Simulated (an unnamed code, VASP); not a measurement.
# SbAs in two plane-wave programs

Wanted: the spread between two codes on one cell, functional and k mesh.

Calculated with the unnamed code; plane waves, with VASP 6.6.1 beside it; relaxation of cell and atoms at PBE.

## 1. The structure

It takes space group R3m (No. 160, trigonal). The conventional cell has a = 4.065 Å, b = 4.065 Å, c = 11.150 Å, α = 90.00°, β = 90.00°, γ = 120.00°. Nearest to Sb lie 6 As at 2.73 to 3.30 Å. Nearest to As lie 6 Sb at 2.73 to 3.30 Å. Farther neighbours are not listed.

As a file:

```xyz
2
Lattice="2.0327 1.1736 3.7166 -2.0327 1.1736 3.7166 0.0000 -2.3472 3.7166" Properties=species:S:1:pos:R:3 pbc="T T T"
Sb    0.0000    0.0000    8.5954
As    0.0000    0.0000    2.5544
```

## 2. VASP: relaxation of cell and atoms, PBE

The relaxed volume is the usual yardstick between codes: its relative difference is about their pressure difference at one cell divided by the bulk modulus.

Lines of VASP's logs that name or quote its potential files are left out.

INCAR

```
SYSTEM = SbAs
PREC = Accurate
ENCUT = 450
EDIFF = 1E-06
NELM = 100
ISMEAR = 0
SIGMA = 0.03
LREAL = .FALSE.
ALGO = Normal
GGA = PE
LORBIT = 11
LWAVE = .FALSE.
LCHARG = .FALSE.
KPAR = 2
IBRION = 2
NSW = 50
ISIF = 3
EDIFFG = -0.01
```

POSCAR

```
SbAs
1.0
    2.0327141219      1.1735880455      3.7165943000
   -2.0327141219      1.1735880455      3.7165943000
    0.0000000000     -2.3471760909      3.7165943000
Sb As
1 1
Direct
    0.7709015900      0.7709015900      0.7709015900
    0.2291004100      0.2291004100      0.2291004100
```

KPOINTS

```
Automatic mesh
0
Gamma
6 6 6
0 0 0
```

PAW data sets: Sb and As (PBE family, release 64).

Command:

```console
$ mpirun -np 2 vasp_std
```

Numbers of over 12 decimals in the logs are rounded to 6 here.

The log of the run:

```text
[banner, memory and clock lines left out]
running    2 mpi-ranks, on    1 nodes
 distrk:  each k-point on    1 cores,    2 groups
 distr:  one band on    1 cores,    1 groups

 POSCAR found type information on POSCAR SbAs
 POSCAR found :  2 types and       2 ions
 LDA part: xc-table for (Slater+PW92), standard interpolation
 POSCAR, INCAR and KPOINTS ok, starting setup
 FFT: planning ... GRIDC
 FFT: planning ... GRID_SOFT
 FFT: planning ... GRID
 WAVECAR not read
 entering main loop
       N       E                     dE             d eps       ncg     rms          rms(c)
DAV:   1     0.349891097872E+02    0.34989E+02   -0.36560E+03   576   0.794E+02
DAV:   2    -0.727801265589E+01   -0.42267E+02   -0.41402E+02   824   0.122E+02
DAV:   3    -0.891077297954E+01   -0.16328E+01   -0.16302E+01   694   0.297E+01
DAV:   4    -0.892346150869E+01   -0.12689E-01   -0.12686E-01   686   0.301E+00
DAV:   5    -0.892354649122E+01   -0.84983E-04   -0.84981E-04   640   0.249E-01    0.309E+00
DAV:   6    -0.886097890338E+01    0.62568E-01   -0.25671E-01   646   0.211E+00    0.189E+00
DAV:   7    -0.885924933338E+01    0.17296E-02   -0.34434E-02   628   0.113E+00    0.661E-01
DAV:   8    -0.885888131909E+01    0.36801E-03   -0.42241E-03   599   0.392E-01    0.968E-02
DAV:   9    -0.885896572440E+01   -0.84405E-04   -0.62662E-04   649   0.177E-01    0.511E-02
DAV:  10    -0.885897555958E+01   -0.98352E-05   -0.36656E-05   663   0.462E-02    0.238E-02
DAV:  11    -0.885898037630E+01   -0.48167E-05   -0.27392E-05   587   0.294E-02    0.431E-03
DAV:  12    -0.885898036935E+01    0.69524E-08   -0.19935E-06   381   0.102E-02
   1 F= -.88589804E+01 E0= -.88587453E+01  d E =-.885898E+01
[... from here on, the cycles between the ionic steps are left out ...]
   2 F= -.88614830E+01 E0= -.88612478E+01  d E =-.250262E-02
   3 F= -.88631054E+01 E0= -.88628704E+01  d E =-.412507E-02
   4 F= -.88636432E+01 E0= -.88634081E+01  d E =-.537751E-03
   5 F= -.88642459E+01 E0= -.88640106E+01  d E =-.114045E-02
   6 F= -.88644272E+01 E0= -.88641920E+01  d E =-.181346E-03
   7 F= -.88644534E+01 E0= -.88642182E+01  d E =-.207513E-03
   8 F= -.88644484E+01 E0= -.88642132E+01  d E =0.505385E-05
 trial-energy change:    0.000005  1 .order    0.000006   -0.000052    0.000063
 step:   0.7091(harm=  0.7091)  dis= 0.00008  next Energy=    -8.864465 (dE=-0.115E-04)
 bond charge predicted
       N       E                     dE             d eps       ncg     rms          rms(c)
DAV:   1    -0.886449111453E+01   -0.42342E-04   -0.78493E-04   600   0.160E-01    0.245E-02
DAV:   2    -0.886447418160E+01    0.16933E-04   -0.21484E-05   582   0.318E-02    0.131E-02
DAV:   3    -0.886446586275E+01    0.83188E-05   -0.14104E-05   594   0.210E-02    0.277E-03
DAV:   4    -0.886446557123E+01    0.29152E-06   -0.42209E-07   289   0.390E-03
   9 F= -.88644656E+01 E0= -.88642304E+01  d E =-.121608E-04
 curvature:  -0.38 expect dE=-0.103E-05 dE for cont linesearch -0.661E-07
 trial: gam= 0.15605 g(F)=  0.330E-06 g(S)=  0.236E-05 ort =-0.246E-05 (trialstep = 0.141E+01)
 search vector abs. value=  0.278E-05
 reached required accuracy - stopping structural energy minimisation
```

From OUTCAR (step 2):

```text
ion  position               nearest neighbor table
   1  0.771  0.771  0.771-   2 2.73   2 2.73   2 2.73   2 3.30   2 3.30   2 3.30
   2  0.229  0.229  0.229-   1 2.73   1 2.73   1 2.73   1 3.30   1 3.30   1 3.30

  LATTYP: Found a trigonal (rhomboedric) cell.
 ALAT       =     4.3957148216
 COS(alpha) =     0.5723154261

 Subroutine GETGRP returns: Found  6 space group operations
 (whereof  6 operations were pure point group operations)

The static configuration has the point symmetry C_3v.

 Found     32 irreducible k-points:

   k-points           NKPTS =     32   k-points in BZ     NKDIM =     32   number of bands    NBANDS=      9

   dimension x,y,z NGX =    30 NGY =   30 NGZ =   30
   dimension x,y,z NGXF=    60 NGYF=   60 NGZF=   60

   ENCUT  =  450.0 eV  33.07 Ry    5.75 a.u.   7.60  7.60  7.60*2*pi/ulx,y,z

   NELECT =      10.0000    total number of electrons

 k-points in reciprocal lattice and weights: Automatic mesh
   0.00000000  0.00000000  0.00000000       0.005
   0.16666667  0.00000000  0.00000000       0.028
   0.33333333  0.00000000  0.00000000       0.028
   0.50000000  0.00000000  0.00000000       0.014
   0.16666667  0.16666667  0.00000000       0.028
   0.33333333  0.16666667  0.00000000       0.056
   0.50000000  0.16666667  0.00000000       0.056
  -0.33333333  0.16666667  0.00000000       0.056
  -0.16666667  0.16666667  0.00000000       0.028
[...]
-0.33333333  0.50000000  0.33333333       0.028
   0.50000000  0.50000000  0.50000000       0.005

 average (electrostatic) potential at core
       1 -87.1991       2 -49.0200

 E-fermi :   5.9889

 k-point     1 :       0.0000    0.0000    0.0000
  band No.  band energies     occupation
      1      -7.4000      2.00000
      2       0.5600      2.00000
      3       3.9603      2.00000
      4       4.2449      2.00000
      5       4.2449      2.00000
      6       8.0692      0.00000
      7       8.9508      0.00000
      8       8.9508      0.00000
      9      11.9857      0.00000

 k-point     2 :       0.1667    0.0000    0.0000
  band No.  band energies     occupation
      1      -7.0892      2.00000
      2      -0.4560      2.00000
      3       3.9496      2.00000
      4       4.1251      2.00000
      5       4.5177      2.00000
      6       7.9083      0.00000
      7       8.2838      0.00000
      8       8.4161      0.00000
      9      11.2135      0.00000

 k-point     3 :       0.3333    0.0000    0.0000
  band No.  band energies     occupation
      1      -6.2002      2.00000
      2      -2.3871      2.00000
      3       3.8885      2.00000
      4       3.9377      2.00000
      5       5.0884      2.00000
      6       6.7631      0.00000
      7       7.1630      0.00000
      8       7.4636      0.00000
      9      12.2226      0.00000

  Total        0.0006067      0.0006067      0.0098612      0.0000000      0.0000000     -0.0000000
  in kB        0.0181545      0.0181545      0.2950820      0.0000000      0.0000000     -0.0000000
  external PRESSURE =       0.1104637 kB  Pullay stress =       0.0000000 kB

  energy-cutoff  :      450.00
  volume of cell :       53.54
      direct lattice vectors                 reciprocal lattice vectors
     2.052579630  1.185057402  3.668645540     0.243595909  0.140640163  0.090860054
    -2.052579630  1.185057402  3.668645540    -0.243595909  0.140640163  0.090860054
    -0.000000000 -2.370114804  3.668645540     0.000000000 -0.281280327  0.090860054

 POSITION                                       TOTAL-FORCE (eV/Angst)
 -----------------------------------------------------------------------------------
     -0.00000      0.00000      8.47189         0.000000     -0.000000     -0.001849
     -0.00000      0.00000      2.53407        -0.000000      0.000000      0.001849
 -----------------------------------------------------------------------------------
    total drift:                                0.000000     -0.000000     -0.000290

  FREE ENERGIE OF THE ION-ELECTRON SYSTEM (eV)
  ---------------------------------------------------
  free  energy   TOTEN  =        -8.8644655712 eV

  energy  without entropy=       -8.8639952796  energy(sigma->0) =       -8.86423043

 reached required accuracy - stopping structural energy minimisation

 total charge
# of ion       s       p       d       tot
------------------------------------------
    1        1.230   1.086   0.040   2.356
    2        1.295   1.366   0.033   2.694
--------------------------------------------------
tot          2.525   2.452   0.073   5.050

[... 3 further parts left out ...]
```

CONTCAR:

```
SbAs
   1.00000000000000
     2.0525796303092205    1.1850574021276090    3.6686455400035483
    -2.0525796303092205    1.1850574021276090    3.6686455400035483
    -0.0000000000000001   -2.3701148041555378    3.6686455400039621
  Sb              As
     1     1
Direct
     0.7697560650531033    0.7697560650531033    0.7697560650531035
     0.2302459349468989    0.2302459349468989    0.2302459349468987
```

The run keeps the 6 symmetry operations of its start, so it cannot find a distortion of lower symmetry.

## 3. The unnamed code: relaxation of cell and atoms, PBE

The unnamed code runs on its default PAW (the set named soft_2) files.

The same cell, functional, mesh and smearing now go to the unnamed code, which takes its cutoff from its data sets.

input.yaml

```yaml
crystal:
  lattice:
    - [2.0327141219, 1.1735880455, 3.7165943]
    - [-2.0327141219, 1.1735880455, 3.7165943]
    - [0.0, -2.3471760909, 3.7165943]
  atoms:
    - { symbol: Sb, position: [0.77090159, 0.77090159, 0.77090159] }
    - { symbol: As, position: [0.22910041, 0.22910041, 0.22910041] }
hamiltonian:
  xc: pbe
  pseudopotentials: { kind: paw }
kpoints:
  mp_grid: { grid: [6, 6, 6] }
scf:
  occupations: { method: gaussian, width: 0.03 }
relax:
  f_tol: 0.01
  max_steps: 60
  cell: { stress_tol: 0.05 }
output:
  forces: true
  stress: true
  write_density: true
  write_potential: true
  elf: true
  volumetric_format: npy
```

Command:

```console
$ dft run input.yaml --threads 4 --pin off --max-ram 9216MiB --backend cpu --events-out ev --progress --plain --runs-dir out
```

The log of the run:

```text
Engine: dft, aarch64-unknown-linux-gnu
Pseudopotentials: kind: paw
Pseudopotential: Sb, paw, valence charge 15, recommended cutoff 420 eV (normal), Sb.paw
Pseudopotential: As, paw, valence charge 15, recommended cutoff 420 eV (normal), As.paw
Functional definition: PBE
  parameter kappa = 0.804
  parameter beta = 0.066725
  exchange = pbe_x(kappa = kappa, mu = beta*pi^2/3)
  correlation = pbe_c(beta = beta)
Crystal: 2 atoms, lattice volume = 53.197 Å³
Basis set: ecut = 420 eV, 1027 PW (Γ), exchange–correlation on 60×60×60 points (8 copies of the dense FFT grid, shifted against one another)
Bands: 19, of which v1, the nominal top of the filled ones, is band 15 counted from 1 (14 counted from 0)
Symmetry: 6 space group operations
Space group: R3m (ITA 160), of the structure as read, at distance tolerance 3.8e-5 Å
k-points: 32 of 216 (time reversal used)
Non-local potential: Sb, projectors of the file, l = 0: 2, l = 1: 2, l = 2: 2, l = 3: 2
Non-local potential: As, projectors of the file, l = 0: 2, l = 1: 2, l = 2: 3, l = 3: 1
PAW form: soft (Blöchl's): semilocal exchange-correlation on the pseudo side does not see the compensation charge
PAW one-centre angular grid: Sb, 590 points (default); XC on 64 Gauss nodes
PAW one-centre angular grid: As, 590 points (default); XC on 64 Gauss nodes
Initial density: superposition of atomic densities (neutral atoms: chi_scale 0, normalization atom), corrected by the library's trained network
Initial wavefunctions: pseudopotential atomic-orbital guess
Functional: x = pbe(κ = 0.804, μ = 0.219515), c = pbe(β = 0.066725)
SCF iter   1: F=—  HF=-11340.674775 eV  |F-HF|=—  |Δ(HF+E_count)|=         —  Δρ=1.76e-3  dr2=2.54e-3  ethr=1.77e-3  ⟨swp⟩=6.1  Hψ=3117  notcnv=0
preconditioner: auto → none  [insulator: Δε(μ)=0.536 eV  Ē_g=9.241 eV  σ=0.030 eV  W_gap=0.50  n_scr=14 (ndim 8)  ℏωp=16.1 eV  f_vac=0.006  D(μ)=1.04/eV (n_scr^D=8)  ε∞_Penn≈4.0]
SCF iter   2: F=—  HF=-11340.673544 eV  |F-HF|=—  |Δ(HF+E_count)|=   1.23e-3  Δρ=8.06e-4  dr2=5.12e-4  ethr=8.45e-6  ⟨swp⟩=2.8  Hψ=1393  notcnv=0
SCF iter   3: F=—  HF=-11340.673569 eV  |F-HF|=—  |Δ(HF+E_count)|=   2.47e-5  Δρ=2.93e-4  dr2=5.61e-5  ethr=1.71e-6  ⟨swp⟩=2.9  Hψ=1089  notcnv=0
SCF iter   4: F=—  HF=-11340.673564 eV  |F-HF|=—  |Δ(HF+E_count)|=   4.82e-6  Δρ=8.27e-5  dr2=2.95e-6  ethr=1.87e-7  ⟨swp⟩=2.8  Hψ=1085  notcnv=0
SCF iter   5: F=—  HF=-11340.673565 eV  |F-HF|=—  |Δ(HF+E_count)|=   1.08e-6  Δρ=2.22e-5  dr2=1.53e-7  ethr=9.85e-9  ⟨swp⟩=2.0  Hψ=1085  notcnv=0
SCF iter   6: F=-11340.673565 eV  HF=-11340.673565 eV  |F-HF|=2.57e-8  |Δ(HF+E_count)|=   2.98e-7  Δρ=7.29e-6  dr2=1.53e-8  ethr=3.33e-10  ⟨swp⟩=8.8  Hψ=3488  notcnv=0
SCF 1 converged in 6 iterations: F = -11340.673565 eV  dr2 = 1.53e-8
  greatest PAW one-centre occupation: 0.999 electrons in one spin orbital (limit 2), on the As atom at site 1 (counted from 0), in its partial waves of l = 2
relax step   1: F+E_penalty+E_count = -11340.67356518 eV  Δ(F+E_penalty+E_count) = +0.000e0 eV  max|allowed force component| = 1.112e-1 eV/Å  Δτ_max = 0.0000 Å  P = +1.002 GPa  Ω = 53.197 Å³  (6 SCF iters, dr2 threshold 1.00e-7 eV, accepted)
[...]
relax step   2: F+E_penalty+E_count = -11340.67498868 eV  Δ(F+E_penalty+E_count) = -1.423e-3 eV  max|allowed force component| = 8.505e-2 eV/Å  Δτ_max = 0.0071 Å  P = -0.903 GPa  Ω = 54.559 Å³  energy of the carried Pulay correction = -2.455e-4 eV  (6 SCF iters, dr2 threshold 2.00e-7 eV, accepted)
[...]
relax step   3: F+E_penalty+E_count = -11340.67745058 eV  Δ(F+E_penalty+E_count) = -2.462e-3 eV  max|allowed force component| = 1.170e-2 eV/Å  Δτ_max = 0.0025 Å  P = -0.082 GPa  Ω = 53.866 Å³  energy of the carried Pulay correction = -1.214e-4 eV  (6 SCF iters, dr2 threshold 2.00e-7 eV, accepted)
[...]
relax step   4: F+E_penalty+E_count = -11340.67757021 eV  Δ(F+E_penalty+E_count) = -1.196e-4 eV  max|allowed force component| = 3.348e-3 eV/Å  Δτ_max = 0.0029 Å  P = +0.004 GPa  Ω = 53.693 Å³  energy of the carried Pulay correction = -9.018e-5 eV  (6 SCF iters, accepted)
[...]
relax step   5: F+E_penalty+E_count = -11340.67760002 eV  Δ(F+E_penalty+E_count) = -2.980e-5 eV  max|allowed force component| = 1.401e-3 eV/Å  Δτ_max = 0.0002 Å  P = +0.012 GPa  Ω = 53.661 Å³  energy of the carried Pulay correction = -8.441e-5 eV  (6 SCF iters, accepted)
[...]
relax step   6: F+E_penalty+E_count = -11340.67767417 eV  Δ(F+E_penalty+E_count) = -7.415e-5 eV  max|allowed force component| = 1.391e-3 eV/Å  Δτ_max = 0.0000 Å  P = +0.012 GPa  Ω = 53.661 Å³  stress off target by 1.69e-2 GPa  SCF on the basis re-selected at this cell (its energy is not comparable with the rows above)  (8 SCF iters)
basis re-selected at this cell: Δ(F+E_penalty+E_count) = -7.415e-5 eV, ΔP = -0.001 GPa vs the last step (what re-selecting the basis moved, of the pressure what is left beyond the Pulay correction that the steps carried, after the strain that the cell walked since its last selection, with what the two solves' SCF thresholds leave and, on support functions, any second-order correction that the steps lacked; it is no m [...]
SCF converged after 8 iterations
Free energy (F): -11340.677674 eV
Harris-Foulkes:  -11340.677674 eV  (|F-HF|=0.00e0)
Internal energy: -11340.677204 eV  (E = F + TS)
E sigma→0 (E₀):  -11340.677439 eV
Entropy (-TS):   -0.000470 eV (-0.235 meV/atom)
Fermi energy:    9.670650 eV
--- Per-component energies (eV) ---
  E_band       = -418.260329
  E_kinetic    = 308.417801
  E_local      = -3360.114240  (includes V_loc(G=0)·N_el)
  E_nonlocal   = -308.927566
  E_hartree    = 1688.971944
  E_xc         = -217.295041
  E_vxc        = -174.923070  (∫ρ·V_xc dr)
  E_paw        = -6409.493849  (= ΣΔE_a)
  E_vpaw       = -260.657150  (= ΣTr[D̂ρ^β])
  E_aug_tail   = 0.000007  (compensation charges beyond the density's cutoff)
  E_ewald      = -3042.236260
  E_smearing   = -0.000470  (= −TS)
  E_closure    = 0.000000  (closes the sum)
  Σ components = -11340.677674   (vs F -11340.677674, Δ=0.00e0)
--- Forces (eV/Å), atoms counted from 1 ---
  atom   1  Sb    -0.00000000    -0.00000000    -0.00139060
  atom   2  As     0.00000000     0.00000000     0.00139060
  max |Σ_I F_I| component: 2.76e-10 eV/Å
--- Stress (GPa, compression-positive) ---
        0.016883       0.000000      -0.000000
        0.000000       0.016883      -0.000000
       -0.000000      -0.000000       0.001570
  P = ⅓ Tr σ = 0.0118 GPa (0.118 kbar)
--- Band table (eV; the first three rows and the last of 32) ---
  k-point 0: bands = [... 11 lower, 4.2153, 7.6322, 7.9365, 7.9365, 11.7271, 12.6224, 12.6224, 15.7626]
  k-point 1: bands = [... 11 lower, 3.2172, 7.6178, 7.8094, 8.1846, 11.5823, 11.9692, 12.1073, 14.9398]
  k-point 2: bands = [... 11 lower, 1.3016, 7.5380, 7.6084, 8.7612, 10.4282, 10.8676, 11.1769, 15.9288]
  k-point 31: bands = [... 11 lower, 0.5940, 8.2783, 8.2783, 9.0763, 10.3581, 10.3581, 11.1373, 17.0577]
--- Relaxed structure (5 steps of the walk, 5 accepted, 1 SCFs on fresh bases) ---
  F+E_penalty+E_count = -11340.67767417 eV   max|allowed force component| = 1.391e-3 eV/Å   (the final SCF, on the basis selected at the relaxed cell)
  cell:  # Å, volume = 53.6613 Å³
    - [2.050920, 1.184099, 3.682758]
    - [-2.050920, 1.184099, 3.682758]
    - [0, -2.368198, 3.682758]
  atoms:
    - { symbol: Sb, position: [0.770211, 0.770211, 0.770211] }
    - { symbol: As, position: [0.229791, 0.229791, 0.229791] }
```

It took 9.6 s on 4 threads of Arm Neoverse N1, shared host; peak memory 0.4 GiB; 33 s of CPU time.

## 4. Comparison

Known differences besides the PAW data sets themselves: both relaxations stop at a tolerance, which leaves soft axes loose, and VASP keeps its plane-wave basis; the data sets hold 30 valence electrons in the unnamed code (default PAW (the set named soft_2) files) and 10 in VASP; the cutoff is 420 eV in the unnamed code and 450 eV in VASP; VASP leaves aspherical gradient terms in its spheres out (LASPH is not set), the unnamed code keeps them; the unnamed code adds a Pulay correction to the stress that steers its cell, VASP none. Total energies have different zeros and are not compared.

Both answers:

```tsv
quantity	unnamed code	VASP	difference
volume (Å³)	53.66	53.54	+0.22 %
edge a after relaxation, in the typed setting (Å)	4.378	4.368	+0.25 %
```

The walks stopped with 0.01 GPa left in the unnamed code and 0.01 GPa in VASP; each walk ends within a tolerance, so the volume difference is uncertain by about these residues over the bulk modulus, most in soft cells.

## 5. What came out

| Item | Value |
| --- | --- |
| difference in edge a after relaxation, in the typed setting (relaxation of cell and atoms, PBE) | 0.25 % |

What this shows: The difference in edge a after relaxation, in the typed setting is 0.25 % (relaxation of cell and atoms, PBE), within the 1.2 % picked in this series as the mark of a large difference, as far as the stopping tolerances let one tell. How closely two codes agree says nothing of how well the functional describes the real material.

[Lines on the potential files, build, host, timing and source positions are cut from VASP's logs without a mark.]

[Logs are printed without paths, hosts, clocks, repeated set-up lines and the standing remarks that a program may print on its own settings, such as how far it seeks lower states.]

[Hosts, paths, dates, database ids (printed as entryN), source tags and the programs' standing remarks are cut or masked in the printed files.]
